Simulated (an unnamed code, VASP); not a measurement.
# Cross-check of TaS2 between VASP and the unnamed code, part 2 of 2

Aim: how closely do two programs agree when they are given the same cell, functional and k mesh? The structure shown comes from an earlier run, which isn't shown and may have moved the atoms alone.

VASP 6.6.1 and the unnamed code.

So far: Starting point; the unnamed code: elastic constants, LDA.

## Step 3: VASP: elastic constants, LDA

Level of this step: LDA; plane waves and PAW (Ta_pv, S) (VASP).

The same cell, functional (in two slightly different forms), mesh and smearing now go to VASP, with its own data sets.

Lines of VASP's logs that name or quote its potential files are left out.

File INCAR:

```
SYSTEM = TaS2
PREC = Accurate
ENCUT = 500
EDIFF = 1E-08
NELM = 120
ISMEAR = 1
SIGMA = 0.25
LREAL = .FALSE.
ALGO = Normal
GGA = PW92
NBANDS = 29
LASPH = .TRUE.
LORBIT = 11
LWAVE = .FALSE.
LCHARG = .FALSE.
ISIF = 3
IBRION = 6
NFREE = 2
POTIM = 0.015
NSW = 1
GGA_COMPAT = .FALSE.
KPAR = 2
```

File POSCAR:

```
TaS2
1.0
    3.2748944924      0.0000000000      0.0000000000
   -1.6374472462      2.8361418251      0.0000000000
    0.0000000000      0.0000000000     11.4845195179
Ta S
2 4
Direct
    0.0000000000      0.0000000000      0.2500000000
    0.0000000000      0.0000000000      0.7500000000
    0.3333333333      0.6666666667      0.1147925037
    0.6666666667      0.3333333333      0.6147925037
    0.3333333333      0.6666666667      0.3852074963
    0.6666666667      0.3333333333      0.8852074963
```

File KPOINTS:

```
Automatic mesh
0
Gamma
4 4 4
0 0 0
```

The projector-augmented-wave data sets are Ta_pv and S (LDA family, release 64).

Started as:

```sh
mpirun -np 2 vasp_std
```

Numbers of over 12 decimals in the logs are rounded to 6 here.

The program printed:

```text
[banner, memory and clock lines left out]
running    2 mpi-ranks, on    1 nodes
 distrk:  each k-point on    1 cores,    2 groups
 distr:  one band on    1 cores,    1 groups

 POSCAR found type information on POSCAR TaS
 POSCAR found :  2 types and       6 ions
|                                                                             |
|               ----> ADVICE to this user running VASP <----                  |
|                                                                             |
|     You enforced a specific xc type in the INCAR file but a different       |
|     [... a line on the potential file left out ...]
|     I HOPE YOU KNOW WHAT YOU ARE DOING!                                     |
|                                                                             |

 LDA part: xc-table for (Slater(with rela. corr.)+PW92), standard interpolation
 POSCAR, INCAR and KPOINTS ok, starting setup
 FFT: planning ... GRIDC
 FFT: planning ... GRID_SOFT
 FFT: planning ... GRID
 WAVECAR not read
 entering main loop
       N       E                     dE             d eps       ncg     rms          rms(c)
DAV:   1     0.343713198511E+03    0.34371E+03   -0.23106E+04   712   0.145E+03
DAV:   2    -0.336079824193E+02   -0.37732E+03   -0.36649E+03   881   0.360E+02
DAV:   3    -0.533934680494E+02   -0.19785E+02   -0.19507E+02   845   0.760E+01
DAV:   4    -0.538037167942E+02   -0.41025E+00   -0.40821E+00   928   0.115E+01
DAV:   5    -0.538121211238E+02   -0.84043E-02   -0.83926E-02   858   0.166E+00    0.291E+01
DAV:   6    -0.513109460423E+02    0.25012E+01   -0.10979E+01   837   0.171E+01    0.154E+01
DAV:   7    -0.511113735518E+02    0.19957E+00   -0.30470E+00   848   0.758E+00    0.482E+00
DAV:   8    -0.509901763070E+02    0.12120E+00   -0.61764E-01   890   0.421E+00    0.148E+00
DAV:   9    -0.509887925587E+02    0.13837E-02   -0.44604E-02   863   0.107E+00    0.648E-01
DAV:  10    -0.509862767893E+02    0.25158E-02   -0.21152E-02   879   0.784E-01    0.235E-01
DAV:  11    -0.509861165567E+02    0.16023E-03   -0.28285E-03   880   0.270E-01    0.860E-02
DAV:  12    -0.509860692396E+02    0.47317E-04   -0.17592E-04   859   0.822E-02    0.318E-02
DAV:  13    -0.509860652113E+02    0.40284E-05   -0.66981E-05   888   0.397E-02    0.113E-02
DAV:  14    -0.509860650979E+02    0.11336E-06   -0.31502E-06   827   0.111E-02    0.542E-03
DAV:  15    -0.509860651072E+02   -0.92505E-08   -0.92431E-08   936   0.179E-03
   1 F= -.50986065E+02 E0= -.50966148E+02  d E =-.597513E-01
[... from here on, the cycles between the ionic steps are left out ...]
   2 F= -.50969985E+02 E0= -.50949909E+02  d E =-.602275E-01
  15 F= -.50984635E+02 E0= -.50964777E+02  d E =-.595754E-01
  16 F= -.50983408E+02 E0= -.50963470E+02  d E =-.598145E-01
  17 F= -.50983408E+02 E0= -.50963470E+02  d E =-.598144E-01
  18 F= -.50985367E+02 E0= -.50965466E+02  d E =-.597034E-01
  19 F= -.50985367E+02 E0= -.50965466E+02  d E =-.597034E-01
  20 F= -.50984014E+02 E0= -.50963866E+02  d E =-.604454E-01
 Finite differences progress:
  Degree of freedom:  10/ 10
  Displacement:        1/  2
  Total:              19/ 20
 bond charge predicted
       N       E                     dE             d eps       ncg     rms          rms(c)
DAV:   1    -0.509822932792E+02    0.17210E-02   -0.96645E-01   759   0.377E+00    0.676E-01
DAV:   2    -0.510132304842E+02   -0.30937E-01   -0.33393E-01   908   0.142E+00    0.118E+00
DAV:   3    -0.509857703562E+02    0.27460E-01   -0.28879E-01  1002   0.102E+00    0.324E-01
DAV:   4    -0.509847699132E+02    0.10004E-02   -0.68232E-03   856   0.227E-01    0.151E-01
DAV:   5    -0.509847170090E+02    0.52904E-04   -0.46032E-04   916   0.971E-02    0.665E-02
DAV:   6    -0.509847233582E+02   -0.63492E-05   -0.75138E-05   936   0.341E-02    0.487E-02
DAV:   7    -0.509847193739E+02    0.39843E-05   -0.88314E-06   916   0.121E-02    0.246E-02
DAV:   8    -0.509847172045E+02    0.21694E-05   -0.99874E-06   893   0.111E-02    0.625E-03
DAV:   9    -0.509847172486E+02   -0.44142E-07   -0.13786E-06   924   0.509E-03    0.669E-03
DAV:  10    -0.509847172088E+02    0.39847E-07   -0.10627E-07   919   0.148E-03    0.352E-03
DAV:  11    -0.509847171976E+02    0.11224E-07   -0.59930E-08   908   0.100E-03    0.639E-04
DAV:  12    -0.509847171976E+02   -0.57753E-10   -0.61456E-09   567   0.412E-04
  21 F= -.50984717E+02 E0= -.50965049E+02  d E =-.590058E-01
 Finite differences progress:
  Degree of freedom:  10/ 10
  Displacement:        2/  2
  Total:              20/ 20
```

OUTCAR, selected parts (step 3):

```text
ion  position               nearest neighbor table
   1  0.000  0.000  0.250-   3 2.45   5 2.45   3 2.45   5 2.45   3 2.45   5 2.45
   2  0.000  0.000  0.750-   4 2.45   6 2.45   4 2.45   6 2.45   4 2.45   6 2.45
   3  0.333  0.667  0.115-   1 2.45   1 2.45   1 2.45
   4  0.667  0.333  0.615-   2 2.45   2 2.45   2 2.45
   5  0.333  0.667  0.385-   1 2.45   1 2.45   1 2.45
   6  0.667  0.333  0.885-   2 2.45   2 2.45   2 2.45

  LATTYP: Found a hexagonal cell.
 ALAT       =     3.2748944924
 C/A-ratio  =     3.5068364934

 Subroutine GETGRP returns: Found 24 space group operations
 (whereof 12 operations were pure point group operations)

The static configuration has the point symmetry D_3d.
 The point group associated with its full space group is D_6h.

 Found     12 irreducible k-points:

   k-points           NKPTS =     12   k-points in BZ     NKDIM =     12   number of bands    NBANDS=     29

   dimension x,y,z NGX =    24 NGY =   24 NGZ =   84
   dimension x,y,z NGXF=    48 NGYF=   48 NGZF=  168

   ENCUT  =  500.0 eV  36.75 Ry    6.06 a.u.   5.97  5.97 20.94*2*pi/ulx,y,z

   NELECT =      46.0000    total number of electrons

 k-points in reciprocal lattice and weights: Automatic mesh
   0.00000000  0.00000000  0.00000000       0.016
   0.25000000  0.00000000  0.00000000       0.094
   0.50000000  0.00000000  0.00000000       0.047
   0.25000000  0.25000000  0.00000000       0.094
   0.00000000  0.00000000  0.25000000       0.031
   0.25000000  0.00000000  0.25000000       0.188
   0.50000000  0.00000000  0.25000000       0.094
   0.25000000  0.25000000  0.25000000       0.188
   0.00000000  0.00000000  0.50000000       0.016
   0.25000000  0.00000000  0.50000000       0.094
   0.50000000  0.00000000  0.50000000       0.047
   0.25000000  0.25000000  0.50000000       0.094

 average (electrostatic) potential at core
       1 -37.5703       2 -37.5546       3 -86.1100       4 -86.1272       5 -86.1358
       6 -86.1245

 E-fermi :   5.5055

 k-point     1 :       0.0000    0.0000    0.0000
  band No.  band energies     occupation
    ...
     17       3.0517      2.00000
     18       4.1520      2.00000
     19       4.1520      2.00000
     20       4.2277      2.00000
     21       4.2277      2.00000
     22       5.7287     -0.02023
     23       5.9435     -0.03270
     24       7.3152     -0.00000
     25       8.6011     -0.00000
     26       8.6011     -0.00000
    ...

 k-point     2 :       0.2500    0.0000    0.0000
  band No.  band energies     occupation
    ...
     19       3.4549      2.00000
     20       3.5812      2.00000
     21       3.8155      2.00000
     22       5.1466      2.06079
     23       5.1675      2.06673
     24       5.6212      0.30218
     25       8.1170     -0.00000
     26       8.4151     -0.00000
     27       8.8789     -0.00000
     28       9.0397     -0.00000
    ...

 k-point     3 :       0.5000    0.0000    0.0000
  band No.  band energies     occupation
    ...
     20       4.0045      2.00000
     21       4.5008      2.00000
     22       4.7804      2.00032
     23       4.9098      2.00385
     24       5.3559      1.83874
     25       9.2255     -0.00000
     26       9.3162     -0.00000
     27       9.3314     -0.00000
     28       9.5786     -0.00000
     29       9.7268     -0.00000

  Total       -0.0299562     -0.0299562     -0.2432077      0.0000000      0.0000000      0.0000000
  in kB       -0.4499444     -0.4499444     -3.6530012      0.0000000      0.0000000      0.0000000
  external PRESSURE =      -1.5176300 kB  Pullay stress =       0.0000000 kB

  energy-cutoff  :      500.00
[...]
--------------------------------------------------------------------------------

 Eigenvectors and eigenvalues of the dynamical matrix
 ----------------------------------------------------

   1 f  =   11.673734 THz    73.348236 2PiTHz  389.393864 cm-1    48.278664 meV
             X         Y         Z           dx          dy          dz
      0.000000  0.000000  2.871130     0.000000    0.000000   -0.000000
      0.000000  0.000000  8.613390     0.000000   -0.000000    0.000000
     -0.000000  1.890761  1.318337     0.000000   -0.000000   -0.500000
      1.637447  0.945381  7.060597    -0.000000    0.000000   -0.500000
     -0.000000  1.890761  4.423923    -0.000000   -0.000000    0.500000
      1.637447  0.945381 10.166183    -0.000000    0.000000    0.500000

   2 f  =   11.430991 THz    71.823038 2PiTHz  381.296832 cm-1    47.274761 meV
             X         Y         Z           dx          dy          dz
      0.000000  0.000000  2.871130     0.000000    0.000000   -0.329198
      0.000000  0.000000  8.613390    -0.000000   -0.000000    0.329198
     -0.000000  1.890761  1.318337    -0.000000   -0.000000    0.442509
      1.637447  0.945381  7.060597     0.000000    0.000000   -0.442509
     -0.000000  1.890761  4.423923    -0.000000   -0.000000    0.442509
      1.637447  0.945381 10.166183     0.000000   -0.000000   -0.442509

   3 f  =   11.368949 THz    71.433212 2PiTHz  379.227313 cm-1    47.018173 meV
             X         Y         Z           dx          dy          dz
      0.000000  0.000000  2.871130     0.000000   -0.000000   -0.361715
      0.000000  0.000000  8.613390    -0.000000    0.000000   -0.361715
     -0.000000  1.890761  1.318337    -0.000000    0.000000    0.429629
      1.637447  0.945381  7.060597     0.000000   -0.000000    0.429629
     -0.000000  1.890761  4.423923    -0.000000    0.000000    0.429629
      1.637447  0.945381 10.166183     0.000000   -0.000000    0.429629

   4 f  =   11.220634 THz    70.501321 2PiTHz  374.280052 cm-1    46.404791 meV
             X         Y         Z           dx          dy          dz
      0.000000  0.000000  2.871130    -0.000000    0.000000   -0.000000
      0.000000  0.000000  8.613390    -0.000000   -0.000000   -0.000000
     -0.000000  1.890761  1.318337     0.000000   -0.000000    0.500000
      1.637447  0.945381  7.060597     0.000000    0.000000   -0.500000
     -0.000000  1.890761  4.423923     0.000000   -0.000000   -0.500000
      1.637447  0.945381 10.166183     0.000000   -0.000000    0.500000

   5 f  =    8.403688 THz    52.801930 2PiTHz  280.316865 cm-1    34.754846 meV
             X         Y         Z           dx          dy          dz
      0.000000  0.000000  2.871130    -0.339841   -0.000000   -0.000000
      0.000000  0.000000  8.613390     0.339841    0.000000   -0.000000
     -0.000000  1.890761  1.318337     0.438468    0.000000    0.000000
      1.637447  0.945381  7.060597    -0.438468   -0.000000    0.000000
     -0.000000  1.890761  4.423923     0.438468    0.000000    0.000000
      1.637447  0.945381 10.166183    -0.438468   -0.000000    0.000000

   6 f  =    8.403688 THz    52.801930 2PiTHz  280.316865 cm-1    34.754846 meV
             X         Y         Z           dx          dy          dz
      0.000000  0.000000  2.871130    -0.000000    0.339841    0.000000
      0.000000  0.000000  8.613390     0.000000   -0.339841   -0.000000
     -0.000000  1.890761  1.318337     0.000000   -0.438468   -0.000000
      1.637447  0.945381  7.060597    -0.000000    0.438468    0.000000
     -0.000000  1.890761  4.423923     0.000000   -0.438468    0.000000
      1.637447  0.945381 10.166183    -0.000000    0.438468   -0.000000

   7 f  =    8.144901 THz    51.175920 2PiTHz  271.684639 cm-1    33.684587 meV
             X         Y         Z           dx          dy          dz
      0.000000  0.000000  2.871130    -0.361800   -0.000006   -0.000000
      0.000000  0.000000  8.613390    -0.361800   -0.000006    0.000000
     -0.000000  1.890761  1.318337     0.429593    0.000007   -0.000000
      1.637447  0.945381  7.060597     0.429593    0.000007   -0.000000
     -0.000000  1.890761  4.423923     0.429593    0.000007    0.000000
      1.637447  0.945381 10.166183     0.429593    0.000007   -0.000000

   8 f  =    8.144901 THz    51.175920 2PiTHz  271.684639 cm-1    33.684587 meV
             X         Y         Z           dx          dy          dz
      0.000000  0.000000  2.871130    -0.000006    0.361800    0.000000
      0.000000  0.000000  8.613390    -0.000006    0.361800    0.000000
     -0.000000  1.890761  1.318337     0.000007   -0.429593    0.000000
      1.637447  0.945381  7.060597     0.000007   -0.429593    0.000000
     -0.000000  1.890761  4.423923     0.000007   -0.429593   -0.000000
      1.637447  0.945381 10.166183     0.000007   -0.429593    0.000000

   9 f  =    6.719752 THz    42.221449 2PiTHz  224.146810 cm-1    27.790650 meV
             X         Y         Z           dx          dy          dz
      0.000000  0.000000  2.871130    -0.000000   -0.000000   -0.000000
      0.000000  0.000000  8.613390     0.000000   -0.000000   -0.000000
     -0.000000  1.890761  1.318337    -0.500000   -0.000001    0.000000
      1.637447  0.945381  7.060597     0.500000    0.000001   -0.000000
     -0.000000  1.890761  4.423923     0.500000    0.000001    0.000000
      1.637447  0.945381 10.166183    -0.500000   -0.000001    0.000000

  10 f  =    6.719752 THz    42.221449 2PiTHz  224.146810 cm-1    27.790650 meV
             X         Y         Z           dx          dy          dz
      0.000000  0.000000  2.871130     0.000000   -0.000000    0.000000
      0.000000  0.000000  8.613390     0.000000   -0.000000   -0.000000
     -0.000000  1.890761  1.318337    -0.000001    0.500000    0.000000
      1.637447  0.945381  7.060597     0.000001   -0.500000    0.000000
     -0.000000  1.890761  4.423923     0.000001   -0.500000    0.000000
      1.637447  0.945381 10.166183    -0.000001    0.500000    0.000000

  11 f  =    6.374247 THz    40.050576 2PiTHz  212.622000 cm-1    26.361756 meV
             X         Y         Z           dx          dy          dz
      0.000000  0.000000  2.871130     0.000000    0.000000    0.000000
      0.000000  0.000000  8.613390    -0.000000   -0.000000   -0.000000
     -0.000000  1.890761  1.318337     0.500000   -0.000004   -0.000000
      1.637447  0.945381  7.060597     0.500000   -0.000004   -0.000000
     -0.000000  1.890761  4.423923    -0.500000    0.000004   -0.000000
      1.637447  0.945381 10.166183    -0.500000    0.000004    0.000000

  12 f  =    6.374247 THz    40.050576 2PiTHz  212.622000 cm-1    26.361756 meV
             X         Y         Z           dx          dy          dz
      0.000000  0.000000  2.871130    -0.000000    0.000000   -0.000000
      0.000000  0.000000  8.613390    -0.000000   -0.000000   -0.000000
     -0.000000  1.890761  1.318337    -0.000004   -0.500000   -0.000000
      1.637447  0.945381  7.060597    -0.000004   -0.500000   -0.000000
     -0.000000  1.890761  4.423923     0.000004    0.500000    0.000000
      1.637447  0.945381 10.166183     0.000004    0.500000    0.000000

  13 f  =    1.432645 THz     9.001577 2PiTHz   47.787909 cm-1     5.924943 meV
             X         Y         Z           dx          dy          dz
      0.000000  0.000000  2.871130    -0.000000    0.000000   -0.625802
      0.000000  0.000000  8.613390     0.000000    0.000000    0.625802
     -0.000000  1.890761  1.318337    -0.000000    0.000000   -0.232778
      1.637447  0.945381  7.060597     0.000000    0.000000    0.232778
     -0.000000  1.890761  4.423923    -0.000000    0.000000   -0.232778
      1.637447  0.945381 10.166183     0.000000    0.000000    0.232778
    [... 43 further lines ...]
     -0.000000  1.890761  4.423923    -0.253623    0.033540   -0.000000
      1.637447  0.945381 10.166183    -0.253623    0.033540   -0.000000

 ELASTIC MODULI CONTR FROM IONIC RELAXATION (kBar)
 Direction    XX          YY          ZZ          XY          YZ          ZX
 --------------------------------------------------------------------------------
 XX        -542.9885   -195.2586   -853.0338      0.0000      0.0000     -0.0000
 YY        -195.2586   -542.9885   -853.0338     -0.0000     -0.0000      0.0000
 ZZ        -853.0338   -853.0338  -1971.3361     -0.0000      0.0000     -0.0000
 XY           0.0000     -0.0000     -0.0000   -173.8649     -0.0000     -0.0000
 YZ           0.0000     -0.0000      0.0000     -0.0000   -578.9058      0.0000
 ZX          -0.0000      0.0000     -0.0000     -0.0000      0.0000   -578.9058
 --------------------------------------------------------------------------------

 TOTAL ELASTIC MODULI (kBar)
 Direction    XX          YY          ZZ          XY          YZ          ZX
 --------------------------------------------------------------------------------
 XX        1950.2849    863.1292    158.4994      0.0000      0.0000     -0.0000
 YY         863.1292   1950.2849    158.4994     -0.0000     -0.0000      0.0000
 ZZ         158.4994    158.4994    619.3312     -0.0000      0.0000     -0.0000
 XY           0.0000     -0.0000     -0.0000    543.5778     -0.0000     -0.0000
 YZ           0.0000     -0.0000      0.0000     -0.0000    178.2413      0.0000
 ZX          -0.0000      0.0000     -0.0000     -0.0000      0.0000    178.2413
 --------------------------------------------------------------------------------

 total charge
# of ion       s       p       d       tot
------------------------------------------
    1        0.302   6.227   2.393   8.922
    2        0.302   6.227   2.393   8.922
    3        1.352   2.375   0.000   3.727
    4        1.352   2.375   0.000   3.727
    5        1.352   2.375   0.000   3.727
    6        1.352   2.375   0.000   3.727
--------------------------------------------------
tot          6.013  21.953   4.786  32.752

[... 3 further parts left out ...]
```

The last energy, forces, stress and levels in OUTCAR belong to the last displaced cell, not to the cell of POSCAR. The k-mesh is coarse for a metal.

Levels, forces or a CONTCAR printed for this step are those of its last displaced cell, not of the structure at rest.

## Step 4: Differences

Known differences besides the potentials themselves: the data sets hold 50 valence electrons in the unnamed code (on its default PAW (the set named soft_2) files) and 46 in VASP; the cutoff is 420 eV in the unnamed code and 500 eV in VASP; VASP's log shows a relativistic correction to its local exchange, the unnamed code's none; VASP takes each elastic constant from one size of strain, the unnamed code from those that its log lists. Total energies have different zeros and are not compared.

Compared:

| quantity | unnamed code | VASP | difference |
| --- | --- | --- | --- |
| C11 (GPa) | 194.5 | 195.0 | -0.26 % |
| C22 (GPa) | 194.5 | 195.0 | -0.26 % |
| C33 (GPa) | 61.5 | 61.9 | -0.62 % |
| C12 (GPa) | 85.9 | 86.3 | -0.43 % |
| C13 (GPa) | 15.5 | 15.8 | -1.94 % |
| C23 (GPa) | 15.5 | 15.8 | -1.94 % |
| C44 (GPa) | 16.9 | 17.8 | -4.91 % |
| C55 (GPa) | 16.9 | 17.8 | -4.91 % |
| C66 (GPa) | 54.3 | 54.4 | -0.13 % |

## Step 5: What came out

```
difference in C44 (elastic constants, LDA) : -4.9 %
```

**Reading.** The difference in C44 is -4.9 % (elastic constants, LDA), at about the 5 % picked in this series as the mark of a large difference. The data sets hold unlike numbers of valence electrons (50 in the unnamed code and 46 in VASP), so part of the differences may come from the potentials. How closely two codes agree says nothing of how well the functional describes the real material.

[Lines on the potential files, build, host, timing and source positions are cut from VASP's logs without a mark.]

[Logs are printed without paths, hosts, clocks, repeated set-up lines and the standing remarks that a program may print on its own settings, such as how far it seeks lower states.]

[Hosts, paths, dates, database ids (printed as entryN), source tags and the programs' standing remarks are cut or masked in the printed files.]

[VASP runs that did not converge can be left out without a line of their own.]
